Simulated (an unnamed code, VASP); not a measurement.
# MoP in two plane-wave programs, part 2 of 2

One calculation is typed for both programs; each brings its own data sets. How far apart do they land? The cell is taken from a series of runs on this material, whose earlier steps may have relaxed, scaled, displaced or heated it; both programs get it as it stands.

VASP 6.6.1 and the unnamed code.

So far: The structure; the unnamed code: relaxation of cell and atoms, PBEsol; VASP: relaxation of cell and atoms, PBEsol; Comparison.

## 5. The unnamed code: zone-centre phonons, PBEsol

Level of this step: the unnamed code beside VASP: Kohn-Sham DFT, plane waves, PBEsol (unnamed code).

Second derivatives magnify differences that forces hide, and they need a tight electronic threshold.

The cell is taken from a series of runs on this material, whose earlier steps may have relaxed, scaled, displaced or heated it; both programs get it as it stands.

Contents of input.yaml:

```yaml
crystal:
  lattice:
    - [3.2072262193, 0.0, 0.0]
    - [-1.6036131096, 2.7775393816, 0.0]
    - [0.0, 0.0, 3.1738483895]
  atoms:
    - { symbol: Mo, position: [0.0, 0.0, 0.0] }
    - { symbol: P, position: [0.3333333333, 0.6666666667, 0.5] }
kpoints:
  mp_grid: { grid: [15, 15, 12] }
hamiltonian:
  xc: pbesol
  pseudopotentials: { kind: nc, accuracy: standard }
scf:
  occupations: { method: methfessel_paxton, width: 0.15 }
output:
  eigenvalues: true
phonons:
  method: dfpt
```

On the command line:

```sh
> dft run input.yaml --threads 4 --pin off --max-ram 7168MiB --backend cpu --events-out ev --progress --plain --runs-dir out
```

Numbers of over 12 decimals in the logs are rounded to 6 here.

The log of the run:

```text
zone centre: on kpoints.mp_grid the ground state, and the responses unless they are solved on pairs of k-points, stand on 448 of the mesh's 2700 k-points, reduced under 4 symmetry operations, with k and −k counted as one. Each operation leaves every solved displacement unchanged or reverses it
[...]
Crystal: 2 atoms, lattice volume = 28.273 Å³
[...]
k mesh reduced under 4 symmetry operations, with k and −k counted as one. Each operation leaves every solved displacement unchanged or reverses it
  ASR residual: 7.065e-5 → 0.000e0 eV/Å²; symmetrization residual: 9.949e-6 eV/Å²
  ASR residual per site (eV/Å²): 7.06e-5 1.14e-5
  Γ frequencies (cm⁻¹): 0.00 0.00 0.00 407.18 407.18 408.55
  non-analytic LO–TO correction: not included (Born effective charges unavailable; polar crystals: no LO–TO splitting at Γ)
[key lines of the parts left out:]
SCF converged after 9 iterations
Free energy (F): -2102.173695 eV
Fermi energy:    17.602477 eV
```

It took 44 s on 4 threads of Intel Xeon Platinum 8488C (Sapphire Rapids), shared host; peak memory 1.8 GiB.

## 6. VASP: zone-centre phonons, PBEsol

The same cell, functional, mesh and smearing now go to VASP, with its own data sets.

Contents of INCAR:

```
SYSTEM = MoP
PREC = Accurate
ENCUT = 500
EDIFF = 1E-08
NELM = 120
ISMEAR = 1
SIGMA = 0.15
LREAL = .FALSE.
ALGO = Normal
GGA = PS
NBANDS = 15
LASPH = .TRUE.
LORBIT = 11
LWAVE = .FALSE.
LCHARG = .FALSE.
ISIF = 2
IBRION = 8
GGA_COMPAT = .FALSE.
KPAR = 2
```

Contents of POSCAR:

```
MoP
1.0
    3.2072262193      0.0000000000      0.0000000000
   -1.6036131096      2.7775393816      0.0000000000
    0.0000000000      0.0000000000      3.1738483895
Mo P
1 1
Direct
    0.0000000000      0.0000000000      0.0000000000
    0.3333333333      0.6666666667      0.5000000000
```

Contents of KPOINTS:

```
Automatic mesh
0
Gamma
15 15 12
0 0 0
```

Potentials, in the order of the species: Mo_sv and P (PBE family, release 64).

On the command line:

```sh
> mpirun -np 2 vasp_std
```

The log of the run:

```text
[banner, memory and clock lines left out]
running    2 mpi-ranks, on    1 nodes
[...]
[... a notice as in an earlier step ...]

 LDA part: xc-table for (Slater+PW92), standard interpolation
 POSCAR, INCAR and KPOINTS ok, starting setup
[...]
entering main loop
       N       E                     dE             d eps       ncg     rms          rms(c)
DAV:   1     0.113867894971E+03    0.11387E+03   -0.97778E+03  5670   0.117E+03
DAV:   2    -0.177562112981E+02   -0.13162E+03   -0.12877E+03  7112   0.323E+02
DAV:   3    -0.200913868121E+02   -0.23352E+01   -0.23169E+01  6727   0.413E+01
DAV:   4    -0.201021246187E+02   -0.10738E-01   -0.10735E-01  7091   0.320E+00
[...]
DAV:  13    -0.190484454068E+02    0.11758E-06   -0.24385E-08  6205   0.141E-03    0.547E-04
DAV:  14    -0.190484453931E+02    0.13681E-07   -0.17177E-09  3353   0.327E-04    0.190E-04
DAV:  15    -0.190484453964E+02   -0.33315E-08   -0.47664E-10  3094   0.219E-04
   1 F= -.19048445E+02 E0= -.19047992E+02  d E =-.136108E-02
[...]
RMM:   8    -0.425051896025E-01   -0.10964E-06    0.14012E-08 43165   0.217E-04    0.139E-04
RMM:   9    -0.425052125765E-01   -0.22974E-07   -0.16061E-08 40149   0.554E-05    0.530E-06
RMM:  10    -0.425052172510E-01   -0.46745E-08    0.16834E-08 40673   0.157E-05    0.246E-06
 first order change of Fermi-energy   0.45020E-04
 force on displaced ion       2 direction 1 : -14.294  -0.000   0.000
 Linear response progress:
  Degree of freedom:   4/  4
       N       E                     dE             d eps       ncg     rms          rms(c)
RMM:   1    -0.572756019538E-01   -0.57276E-01   -0.34057E-02 20080   0.162E+00
RMM:   2    -0.481021801119E-01    0.91734E-02   -0.37025E-03 13660   0.373E-01    0.122E-01
RMM:   3    -0.483091947529E-01   -0.20701E-03   -0.51383E-04 13218   0.122E-01    0.551E-02
RMM:   4    -0.486304344766E-01   -0.32124E-03   -0.18666E-04 14101   0.755E-02    0.156E-02
[...]
RMM:  10    -0.486528480477E-01    0.20847E-07    0.25993E-08 14011   0.371E-05    0.971E-06
RMM:  11    -0.486528835379E-01   -0.35490E-07    0.10804E-08 13910   0.202E-05    0.836E-07
RMM:  12    -0.486528774773E-01    0.60606E-08    0.11585E-08 13707   0.411E-06    0.515E-07
 first order change of Fermi-energy  -0.61830E-03
 force on displaced ion       2 direction 3 :  -0.000  -0.000 -14.388
 Linear response finished
```

OUTCAR, selected parts (step 6):

```text
  Total        0.0355638      0.0355638      0.0521320      0.0000000      0.0000000     -0.0000000
  in kB        2.0153121      2.0153121      2.9541934      0.0000000      0.0000000     -0.0000000
  external PRESSURE =       2.3282726 kB  Pullay stress =       0.0000000 kB

 POSITION                                       TOTAL-FORCE (eV/Angst)
 -----------------------------------------------------------------------------------
      0.00000      0.00000      0.00000        -0.000000      0.000000      0.000000
     -0.00000      1.85169      1.58692         0.000000     -0.000000      0.000000
 -----------------------------------------------------------------------------------
    total drift:                               -0.000000      0.000000      0.000000

[... 1 part as in an earlier step ...]

[... 1 further part left out ...]
```

Energies printed during the response cycles are not total energies of the cell.

## 7. Comparison

Compared:

```tsv
quantity	unnamed code	VASP	difference
optical mode 1 to 2 (cm⁻¹)	407.2	407.4	-0.06 %
optical mode 3 (cm⁻¹)	408.6	408.8	-0.05 %
```

Modes are paired by rising frequency, not by their patterns, so a pair may set unlike modes beside each other; they are those without the splitting of longitudinal modes.

## 8. Outcome

```
difference in volume (relaxation of cell and atoms, PBEsol)                                                          : -0.096 %
r.m.s. difference of the optical zone-centre modes, each program's sorted by frequency (zone-centre phonons, PBEsol) : 0.24 cm⁻¹
```

In words: The difference in volume is -0.096 % (relaxation of cell and atoms, PBEsol), within the 1.2 % picked in this series as the mark of a large difference, as far as the stopping tolerances let one tell. Such differences can come from data sets, numerical settings and the points named under the comparisons, not from the functional's error against experiment.

[Lines on the potential files, build, host, timing and source positions are cut from VASP's logs without a mark.]

[Logs are printed without paths, hosts, clocks, repeated set-up lines and the standing remarks that a program may print on its own settings, such as how far it seeks lower states.]

[Hosts, paths, dates, database ids (printed as entryN), source tags and the programs' standing remarks are cut or masked in the printed files.]

[VASP runs that did not converge can be left out without a line of their own.]
